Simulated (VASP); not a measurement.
## A VASP study of CdW (vdW-DF-cx): structure first, properties next

Wanted: the relaxed cell of CdW and its properties. The steps: full relaxation (vdW-DF-cx), second relaxation, single point with fields (vdW-DF-cx), bands along the symmetry lines (vdW-DF-cx), total and projected DOS (vdW-DF-cx), bands along the symmetry lines (vdW-DF-cx + SOC) and core levels (vdW-DF-cx). The cell is invented: it takes the structure of a Materials Project entry for MgZr (space group 221 there), with all of its atoms replaced by other elements, volume scaled by an estimate. It may not be a known or stable phase. Left out of this account: 1 further run (elastic: elastic constants of a metal on too coarse a mesh).

Calculated with VASP 6.6.1; vdW-DF-cx; plane waves and PAW (W, Cd), in the first sound run; inputs show where later runs differ.

Report form: the programs' logs are mostly left out.

**1. The starting structure**

Before any relaxation, the start is as follows. It takes space group Pm-3m (No. 221, cubic). The conventional cell has a = 3.310 Å, b = 3.310 Å, c = 3.310 Å, α = 90.00°, β = 90.00°, γ = 90.00°. Nearest to W lie 8 Cd at 2.87 Å. Nearest to Cd lie 8 W at 2.87 Å. It derives from MgZr. it takes the structure of a Materials Project entry for MgZr (space group 221 there), with all of its atoms replaced by other elements, volume scaled by an estimate. Farther neighbours are not listed.

**2. Full relaxation (vdW-DF-cx)**

The start need not lie at this functional's minimum. ISIF = 3 frees volume, shape and positions, and EDIFFG sets the threshold on forces and stress at which the search stops. vdW-DF-cx takes its exchange from the same plasmon model as its correlation. LUSE_VDW switches on a nonlocal correlation term for dispersion.

Contents of INCAR:

```
SYSTEM = CdW
PREC = Accurate
ENCUT = 400
EDIFF = 1E-06
NELM = 100
ISMEAR = 1
SIGMA = 0.2
LREAL = .FALSE.
ALGO = Normal
GGA = CX
AGGAC = 0
LUSE_VDW = .TRUE.
LASPH = .TRUE.
LORBIT = 11
LWAVE = .FALSE.
LCHARG = .FALSE.
IBRION = 2
NSW = 60
ISIF = 3
EDIFFG = -0.01
```

Contents of POSCAR:

```
CdW
1.0
    3.3099020000      0.0000000000      0.0000000000
    0.0000000000      3.3099020000      0.0000000000
    0.0000000000      0.0000000000      3.3099020000
W Cd
1 1
Direct
    0.5000000000      0.5000000000      0.5000000000
    0.0000000000      0.0000000000      0.0000000000
```

Contents of KPOINTS:

```
Automatic mesh
0
Gamma
6 6 6
0 0 0
```

The projector-augmented-wave data sets are W and Cd (PBE family, release 64).

Started as:

```bash
mpirun -np 1 vasp_std
```

Elapsed: 63 s, on 1 MPI rank of Intel Xeon Platinum 8375C at 2.90GHz (Ice Lake), shared host; peak memory 0.27 GiB.

The k-mesh is coarse for a metal. The PAW data sets were made with PBE, which is usual practice but a small mismatch for other functionals. The data set W keeps the semicore shell frozen, which is cheaper and a little less accurate. The run keeps the 48 symmetry operations of its start, so it cannot find a distortion of lower symmetry.

Relaxation path:

```csv
step,energy less that of the first step (eV),largest force (eV/Å),pressure (GPa),volume (Å³)
1,0.0000,0.0000,-10.67,36.26
2,0.2215,0.0000,29.36,30.29
3,-0.0809,0.0000,-0.41,34.06
4,-0.0810,0.0000,-0.04,34.00
```

```csv
"conventional cell, symmetrised",before,after,change
a (Å),3.310,3.240,-2.1 %
b (Å),3.310,3.240,-2.1 %
c (Å),3.310,3.240,-2.1 %
volume (Å³/atom),18.13,17.00,-6.2 %
```

Final coordinates:

```xyz
2
Lattice="3.2396 0.0000 0.0000 0.0000 3.2396 0.0000 0.0000 0.0000 3.2396" Properties=species:S:1:pos:R:3 pbc="T T T"
W     1.6198    1.6198    1.6198
Cd    0.0000    0.0000    0.0000
```

Numbers from this step:

```yaml
electrons: 18
bands: 13
irreducible_k_points: 20
symmetry_operations: 48
free_energy_toten: -6.677 eV
energy_at_zero_smearing: -6.674 eV
fermi_energy: 5.296 eV
pressure: -0.04325 GPa
metallic: yes
scf_cycles_over_all_ionic_steps: 35
```

It ends with forces that vanish by symmetry and a pressure of -0.04 GPa.

**3. Second relaxation**

The basis stayed that of the start cell while the cell moved. A rerun from the cell reached resets it; the error of the finite cutoff stays.

INCAR is that of step 2.

Contents of POSCAR:

```
CdW
1.0
    3.2395507282      0.0000000000      0.0000000000
    0.0000000000      3.2395507282      0.0000000000
    0.0000000000      0.0000000000      3.2395507282
W Cd
1 1
Direct
    0.5000000000      0.5000000000      0.5000000000
    0.0000000000      0.0000000000      0.0000000000
```

KPOINTS is that of step 2.

Started as:

```bash
mpirun -np 1 vasp_std
```

It took 44 s on 1 MPI rank; peak memory 0.26 GiB.

Little changed from the start: no atom moved by 0.005 Å and no cell edge by 0.1 %.

This step gave:

```
free energy (TOTEN)             : -6.671 eV
energy at zero smearing         : -6.668 eV
Fermi energy                    : 5.310 eV
pressure                        : 0.04603 GPa
SCF cycles over all ionic steps : 23
```

It ends with forces that vanish by symmetry and a pressure of 0.05 GPa. The volume moved by only 0.14 %, so the volume is settled.

**4. Single point with fields (vdW-DF-cx)**

The relaxed cell gets a fresh self-consistent run, on a basis set for its own volume, to fix the density and to check the remaining stress.

INCAR, as its differences from that of step 3:

```diff
@@ -15,6 +15,5 @@
 LWAVE = .FALSE.
-LCHARG = .FALSE.
-IBRION = 2
-NSW = 60
-ISIF = 3
-EDIFFG = -0.01
+LCHARG = .TRUE.
+ISIF = 2
+LELF = .TRUE.
+LVHAR = .TRUE.
```

Contents of POSCAR:

```
CdW
1.0
    3.2380911613      0.0000000000      0.0000000000
    0.0000000000      3.2380911613      0.0000000000
    0.0000000000      0.0000000000      3.2380911613
W Cd
1 1
Direct
    0.5000000000      0.5000000000      0.5000000000
    0.0000000000      0.0000000000      0.0000000000
```

KPOINTS is that of step 3.

Started as:

```bash
mpirun -np 1 vasp_std
```

Run time: 17 s. Hardware: 1 MPI rank; peak memory 0.26 GiB.

This step gave:

| Property | Result |
| --- | --- |
| SCF cycles | 12 |
| pressure | 0.02829 GPa |

Valence electrons inside each PAW sphere by angular momentum. Sphere charges, by row:

```csv
atom,s (e),p (e),d (e),tot (e)
W1,0.521,0.478,4.03,5.03
Cd2,0.578,0.576,9.429,10.58
```

ELF in the ac plane at fractional y = 0.000, with atoms of Cd within 0.2 Å of it. It is the smooth field of the valence electrons, not physical close to the nuclei.

Ten even steps from '_' (0.00) to '@' (0.52):
```
______::++++--========--++++::____
____..--++==--==++++==--==++--..__
::::--++++====++++++++====++++--::
++++++++====++********++====++++++
++++======++############++======++
------==++####%%%%%%%%####++==----
======++**##%%@@@@@@@@%%##**++====
====++++**##%%@@@@@@@@%%##**++++==
====++++**##%%@@@@@@@@%%##**++++==
======++**##%%@@@@@@@@%%##**++====
------==++####%%%%%%%%####++==----
++++======++############++======++
++++++++====++********++====++++++
::::--++++====++++++++====++++--::
____..--++==--==++++==--==++--..__
______::++++--========--++++::____
..____::++++--========--++++::____
```
Columns run along a (3.2 Å), rows up along c (3.2 Å). Atoms in or near the plane, at fractional coordinates: Cd at (0.00, 0.00).

Electrostatic potential energy in the ac plane at fractional y = 0.000, with atoms of Cd within 0.2 Å of it. With pseudopotentials it is smooth inside the atoms' cores, unlike the true potential.

Ten even steps from '0' (-16 eV) to '9' (2 eV):
```
00012479999742100
00012479999742100
11123689999863211
22235799999975322
34467899999987644
77789999999999877
99999999999999999
99999999999999999
99999999999999999
99999999999999999
77789999999999877
34467899999987644
22235799999975322
11123689999863211
00012479999742100
00012479999742100
00012379999732100
```
Columns run along a (3.2 Å; values clipped at the 3rd and 97th percentile), rows up along c (3.2 Å). Atoms in or near the plane, at fractional coordinates: Cd at (0.00, 0.00).

Valence density in the ac plane at fractional y = 0.000, with atoms of Cd within 0.2 Å of it. It is the smooth field of the valence electrons, not physical close to the nuclei.

Values in e/Å³, 14 rows by 14 columns, each cell a mean:
```
8.0 6.5 4.0 1.9 0.7 0.3 0.2 0.2 0.2 0.3 0.8 2.1 4.4 6.8
5.1 4.1 2.6 1.2 0.5 0.3 0.2 0.2 0.2 0.3 0.6 1.4 2.8 4.4
2.5 2.0 1.3 0.7 0.4 0.2 0.2 0.2 0.2 0.3 0.4 0.7 1.4 2.1
0.9 0.8 0.6 0.4 0.3 0.2 0.2 0.2 0.2 0.2 0.3 0.4 0.6 0.8
0.4 0.3 0.3 0.3 0.2 0.2 0.2 0.2 0.2 0.2 0.2 0.3 0.3 0.3
0.2 0.2 0.2 0.2 0.2 0.2 0.2 0.2 0.2 0.2 0.2 0.2 0.2 0.2
0.2 0.2 0.2 0.2 0.2 0.2 0.2 0.2 0.2 0.2 0.2 0.2 0.2 0.2
0.2 0.2 0.2 0.2 0.2 0.2 0.2 0.2 0.2 0.2 0.2 0.2 0.2 0.2
0.3 0.3 0.3 0.2 0.2 0.2 0.2 0.2 0.2 0.2 0.2 0.2 0.3 0.3
0.7 0.6 0.5 0.3 0.3 0.2 0.2 0.2 0.2 0.2 0.3 0.4 0.5 0.7
2.2 1.8 1.1 0.6 0.3 0.2 0.2 0.2 0.2 0.3 0.4 0.7 1.2 1.9
4.6 3.8 2.3 1.1 0.5 0.3 0.2 0.2 0.2 0.3 0.6 1.3 2.6 4.0
7.5 6.1 3.8 1.8 0.6 0.3 0.2 0.2 0.2 0.3 0.8 2.0 4.1 6.5
9.3 7.5 4.6 2.2 0.7 0.3 0.2 0.2 0.2 0.4 0.9 2.5 5.1 8.0
```
Columns run along a (3.2 Å), rows up along c (3.2 Å). Atoms in or near the plane, at fractional coordinates: Cd at (0.00, 0.00).

In this run the pressure is 0.03 GPa, small enough to go on.

**5. Bands along the symmetry lines (vdW-DF-cx)**

The mesh alone shows little of the dispersion and can miss band extrema, so KPOINTS_OPT adds a path through the symmetry points after the self-consistent cycle.

INCAR, as its differences from that of step 4:

```diff
@@ -15,5 +15,2 @@
 LWAVE = .FALSE.
-LCHARG = .TRUE.
-ISIF = 2
-LELF = .TRUE.
-LVHAR = .TRUE.
+LCHARG = .FALSE.
```

POSCAR is that of step 4.

KPOINTS is that of step 4.

Contents of KPOINTS_OPT:

```
Line mode
16
Line-mode
Reciprocal
  0.00000000   0.00000000   0.00000000 GAMMA
  0.00000000   0.50000000   0.00000000 X

  0.00000000   0.50000000   0.00000000 X
  0.50000000   0.50000000   0.00000000 M

  0.50000000   0.50000000   0.00000000 M
  0.00000000   0.00000000   0.00000000 GAMMA

  0.00000000   0.00000000   0.00000000 GAMMA
  0.50000000   0.50000000   0.50000000 R

  0.50000000   0.50000000   0.50000000 R
  0.00000000   0.50000000   0.00000000 X

  0.50000000   0.50000000   0.00000000 M
  0.50000000   0.50000000   0.50000000 R
```

Started as:

```bash
mpirun -np 1 vasp_std
```

Wall time 24 s (1 MPI rank); peak memory 0.26 GiB.

Spin-orbit coupling is off here; with elements this heavy it splits and shifts levels by tenths of an eV or more.

Electronic bands along the path, in eV, zero at the Fermi level; # counts the bands kept:

```csv
point,#6,#7,#8,#9,#10,#11
Γ,-8.61,-1.70,-1.70,1.88,1.88,1.88
0.53 of the way,-8.23,-2.00,-1.93,0.20,0.20,1.71
X,-5.84,-4.40,-2.12,-0.65,-0.65,1.58
0.47 of the way,-4.58,-4.34,-1.35,-0.58,0.06,1.30
M,-4.45,-1.37,-0.93,-0.93,1.02,1.02
0.47 of the way,-6.80,-2.22,-1.36,-0.84,0.28,1.34
Γ,-8.61,-1.70,-1.70,1.88,1.88,1.88
0.47 of the way,-6.66,-1.49,-1.49,-0.42,0.10,0.10
R,-3.61,-3.61,-3.61,2.55,3.10,3.10
0.47 of the way,-4.44,-3.28,-2.14,-0.04,0.84,2.52
X,-5.84,-4.40,-2.12,-0.65,-0.65,1.58
jump to M,-4.45,-1.37,-0.93,-0.93,1.02,1.02
0.47 of the way,-4.18,-2.56,-2.56,-0.06,3.03,3.31
R,-3.61,-3.61,-3.61,2.55,3.10,3.10
```

Of the projections kept (W, Cd), the largest for each band there; the rest of the weight can lie on other orbitals:

```csv
point,#6,#7,#8,#9,#10,#11
Γ,Cd 0.97,W 0.87,W 0.87,W 0.96,W 0.96,W 0.96
X,W 0.77,Cd 0.74,W 1.00,W 0.92,W 0.92,W 1.00
M,W 0.52,W 0.82,W 0.54,W 0.54,W 0.89,W 0.89
Γ,Cd 0.97,W 0.87,W 0.87,W 0.96,W 0.96,W 0.96
R,W 0.80,W 0.80,W 0.80,Cd 1.00,W 1.00,W 1.00
X,W 0.77,Cd 0.74,W 1.00,W 0.92,W 0.92,W 1.00
```

There is no gap at this level.

**6. Total and projected DOS (vdW-DF-cx)**

Here the states are counted by energy and projected on the atoms. The mesh is finer than in the run before.

INCAR, as its differences from that of step 5:

```diff
@@ -5,3 +5,3 @@
 NELM = 100
-ISMEAR = 1
+ISMEAR = -5
 SIGMA = 0.2
@@ -16 +16,2 @@
 LCHARG = .FALSE.
+NEDOS = 2001
```

POSCAR is that of step 5.

Contents of KPOINTS:

```
Automatic mesh
0
Gamma
9 9 9
0 0 0
```

Started as:

```bash
mpirun -np 1 vasp_std
```

Run time: 22 s. Hardware: 1 MPI rank; peak memory 0.27 GiB.

With tetrahedra the forces and stress of a metal are not exact derivatives of the energy.

Numbers from this step:

```
irreducible k-points   : 35
free energy (TOTEN)    : -6.660 eV
Fermi energy           : 5.436 eV
pressure               : 0.09513 GPa
DOS at the Fermi level : 1.808 states/eV/cell
```

The density of states has structure finer than the step of the table below, so its rows give means over 0.5 eV, whole bins alone (the curve runs from -11.7 to 4.94 eV). Peaks (eV: height): total -9.29: 10.9, -9.17: 16.7, -9.02: 14.8, -8.89: 19.4, -8.70: 9.57, -8.23: 5.24, -0.80: 5.04; W d -9.02: 0.412, -1.79: 3.14, -0.80: 3.31, 0.03: 2.40, 1.06: 3.31, 3.16: 1.33; Cd d -9.29: 9.38, -9.17: 14.5, -9.02: 13.1, -8.89: 17.7, -8.70: 8.72, -8.23: 4.95.

States under -11.7 eV and over 4.9 eV are left out. The density of states by energy, zero at the Fermi level; means over each step; values in states/eV/cell:

```csv
energy (eV),total,W d,Cd d
-10.5,0,0,0
-10.0,0.00607,1.7e-4,0.00499
-9.5,4.46,0.103,3.79
-9.0,12.0,0.283,10.7
-8.5,3.62,0.0295,3.28
-8.0,0.554,0.00378,0.388
-7.5,0.251,0.00636,0.0395
-7.0,0.296,0.0132,0.0309
-6.5,0.355,0.0245,0.0300
-6.0,0.493,0.0494,0.0366
-5.5,0.582,0.0842,0.0449
-5.0,0.799,0.187,0.0649
-4.5,0.656,0.242,0.0500
-4.0,0.451,0.122,0.0337
-3.5,0.673,0.243,0.0411
-3.0,1.44,0.583,0.0766
-2.5,1.36,0.631,0.0858
-2.0,2.18,1.42,0.133
-1.5,1.92,1.15,0.0868
-1.0,1.44,0.943,0.0490
-0.5,1.93,1.43,0.0640
0.0,1.85,1.41,0.0613
0.5,1.55,1.16,0.0852
1.0,2.77,2.21,0.179
1.5,1.59,1.29,0.0843
2.0,0.433,0.269,0.0322
2.5,0.292,0.171,0.0208
3.0,0.915,0.618,0.0184
3.5,1.14,0.765,0.0181
4.0,0.991,0.488,0.0292
4.5,0.592,0.258,0.0165
```

The finer mesh and the other smearing move the Fermi level by +0.13 eV from the 6×6×6 run, one measure of the sampling error in the zero of the bands above. Of the states within 0.3 eV of the Fermi level, the largest shares in the PAW spheres are W d 76 %. The rest lies in smaller channels or between the spheres.

**7. Bands along the symmetry lines (vdW-DF-cx + SOC)**

This step: vdW-DF-cx, spin-orbit coupling; plane waves and PAW (W, Cd); invented cell (VASP 6.6.1).

Levels along the symmetry lines show where the bands peak and cross; KPOINTS_OPT computes them in the converged potential. Spin-orbit coupling needs spinors and the noncollinear program, where each band holds one electron.

Contents of INCAR:

```
SYSTEM = CdW
PREC = Accurate
ENCUT = 400
EDIFF = 1E-06
NELM = 100
ISMEAR = 1
SIGMA = 0.2
LREAL = .FALSE.
ALGO = Normal
GGA = CX
AGGAC = 0
LUSE_VDW = .TRUE.
LASPH = .TRUE.
LNONCOLLINEAR = .TRUE.
MAGMOM = 0 0 0 0 0 0
NBANDS = 30
GGA_COMPAT = .FALSE.
LSORBIT = .TRUE.
LMAXMIX = 4
LORBIT = 11
LWAVE = .FALSE.
LCHARG = .FALSE.
```

POSCAR is that of step 6.

Contents of KPOINTS:

```
Automatic mesh
0
Gamma
5 5 5
0 0 0
```

KPOINTS_OPT is that of step 5.

Started as:

```bash
mpirun -np 1 vasp_ncl
```

Wall time 87 s (1 MPI rank); peak memory 0.35 GiB.

Numbers from this step:

| Quantity | Value |
| --- | --- |
| SCF cycles | 13 |
| bands | 30 |
| irreducible k-points | 10 |
| free energy (TOTEN) | -6.984 eV |
| energy at zero smearing | -6.983 eV |
| Fermi energy | 5.290 eV |
| pressure | 1.146 GPa |

On-site spin-orbit energy by atom:

```csv
atom,on-site spin-orbit energy (eV)
W1,-0.509
Cd2,-0.077
```

The electronic bands at the labelled points (eV, zero at the Fermi level; # counts the bands kept):

```csv
point,#11,#12,#13,#14,#15,#16,#17,#18
Γ,-1.69,-1.69,1.75,1.75,1.75,1.75,2.29,2.29
0.53 of the way,-1.93,-1.93,0.01,0.01,0.38,0.38,1.79,1.79
X,-2.13,-2.13,-0.82,-0.82,-0.46,-0.46,1.64,1.64
0.47 of the way,-1.38,-1.38,-0.60,-0.60,0.10,0.10,1.37,1.37
M,-1.15,-1.15,-0.75,-0.75,0.93,0.93,1.15,1.15
0.47 of the way,-1.38,-1.38,-0.85,-0.85,0.35,0.35,1.39,1.39
Γ,-1.69,-1.69,1.75,1.75,1.75,1.75,2.29,2.29
0.47 of the way,-1.44,-1.44,-0.53,-0.53,0.15,0.15,0.27,0.27
R,-3.59,-3.59,2.56,2.56,3.13,3.13,3.13,3.13
0.47 of the way,-2.13,-2.13,-0.09,-0.09,0.91,0.91,2.55,2.55
X,-2.13,-2.13,-0.82,-0.82,-0.46,-0.46,1.64,1.64
jump to M,-1.15,-1.15,-0.75,-0.75,0.93,0.93,1.15,1.15
0.47 of the way,-2.49,-2.49,-0.06,-0.06,2.99,2.99,3.04,3.04
R,-3.59,-3.59,2.56,2.56,3.13,3.13,3.13,3.13
```

Of the projections kept (W, Cd), the largest for each band there; the rest of the weight can lie on other orbitals:

```csv
point,#11,#12,#13,#14,#15,#16,#17,#18
Γ,W 0.87,W 0.87,W 0.96,W 0.96,W 0.96,W 0.96,W 0.96,W 0.96
X,W 1.00,W 1.00,W 0.92,W 0.92,W 0.92,W 0.92,W 1.00,W 1.00
M,W 0.57,W 0.57,W 0.50,W 0.50,W 0.89,W 0.89,W 0.90,W 0.90
Γ,W 0.87,W 0.87,W 0.96,W 0.96,W 0.96,W 0.96,W 0.96,W 0.96
R,W 0.78,W 0.78,Cd 1.00,Cd 1.00,W 1.00,W 1.00,W 1.00,W 1.00
X,W 1.00,W 1.00,W 0.92,W 0.92,W 0.92,W 0.92,W 1.00,W 1.00
```

At these settings, which differ from those of the relaxation, the cell is under a pressure of 1.1 GPa. Part of this is the spin-orbit coupling, so a relaxation with it would give a larger cell.

**8. Core levels (vdW-DF-cx)**

This step: vdW-DF-cx; plane waves and PAW (W, Cd); invented cell (VASP 6.6.1).

ICORELEVEL = 1 prints the core eigenvalues in the potential of the ground state.

Contents of INCAR:

```
SYSTEM = CdW
PREC = Accurate
ENCUT = 400
EDIFF = 1E-06
NELM = 100
ISMEAR = 1
SIGMA = 0.2
LREAL = .FALSE.
ALGO = Normal
GGA = CX
AGGAC = 0
LUSE_VDW = .TRUE.
LASPH = .TRUE.
LORBIT = 11
LWAVE = .FALSE.
LCHARG = .FALSE.
ICORELEVEL = 1
```

POSCAR is that of step 7.

Contents of KPOINTS:

```
Automatic mesh
0
Gamma
6 6 6
0 0 0
```

Started as:

```bash
mpirun -np 1 vasp_std
```

Run time: 19 s. Hardware: 1 MPI rank; peak memory 0.26 GiB.

These are scalar-relativistic Kohn-Sham levels of the ground state, with no core hole, so they are not binding energies.

This step gave:

```
SCF cycles              : 12
bands                   : 13
irreducible k-points    : 20
free energy (TOTEN)     : -6.671 eV
energy at zero smearing : -6.668 eV
Fermi energy            : 5.310 eV
pressure                : 0.02829 GPa
```

Kohn-Sham core levels, initial state. Core levels, by row:

```csv
atom,shell,level below the Fermi level (eV)
W1,1s,69463
W1,2s,11984
W1,2p,10477
W1,3s,2756
W1,3p,2310
W1,3d,1798
W1,4s,564.8
W1,4p,418.5
W1,4d,233.4
W1,4f,28.28
W1,5s,73.84
W1,5p,37.97
Cd2,1s,26516
Cd2,2s,3934
Cd2,2p,3529
Cd2,3s,730.6
Cd2,3p,597.9
Cd2,3d,390.3
Cd2,4s,102.6
Cd2,4p,63.59
```

**9. Results**

```
relaxed volume                            : 16.98 Å³/atom
relaxed conventional cell a, b, c         : 3.238, 3.238, 3.238 Å
space group after relaxing, within 0.02 Å : Pm-3m (No. 221)
band gap                                  : none, a metal
DOS at the Fermi level                    : 1.81 states/eV/cell
band gap (vdW-DF-cx + SOC)                : none, a metal
shallowest level of the frozen cores      : W1 4f, 28.3 eV deep
```

With vdW-DF-cx, CdW relaxes to 16.98 Å³/atom in space group Pm-3m (held by the symmetry of the run) and comes out as a metal. Bands along the symmetry lines (vdW-DF-cx): Of the bands kept, 2 cross the Fermi level on this path. Bands along the symmetry lines (vdW-DF-cx + SOC): Of the bands kept, 4 cross the Fermi level on this path (spinor bands, one electron each). The k-sampling is coarse for a metal, so the Fermi level, pressures and the shape of the cell carry errors. No search among competing phases was made. All values are for a static lattice at zero temperature.

[Lines on the potential files, build, host, timing and source positions are cut from VASP's logs without a mark.]

[Logs are printed without paths, hosts, clocks, repeated set-up lines and the standing remarks that a program may print on its own settings, such as how far it seeks lower states.]

[Hosts, paths, dates, database ids (printed as entryN), source tags and the programs' standing remarks are cut or masked in the printed files.]

[A measured line is paired with the nearest computed mode of its activity, which favours agreement.]

[In band tables of VASP the shares of atoms and orbitals are scaled to a sum of 1 inside the atoms' spheres.]
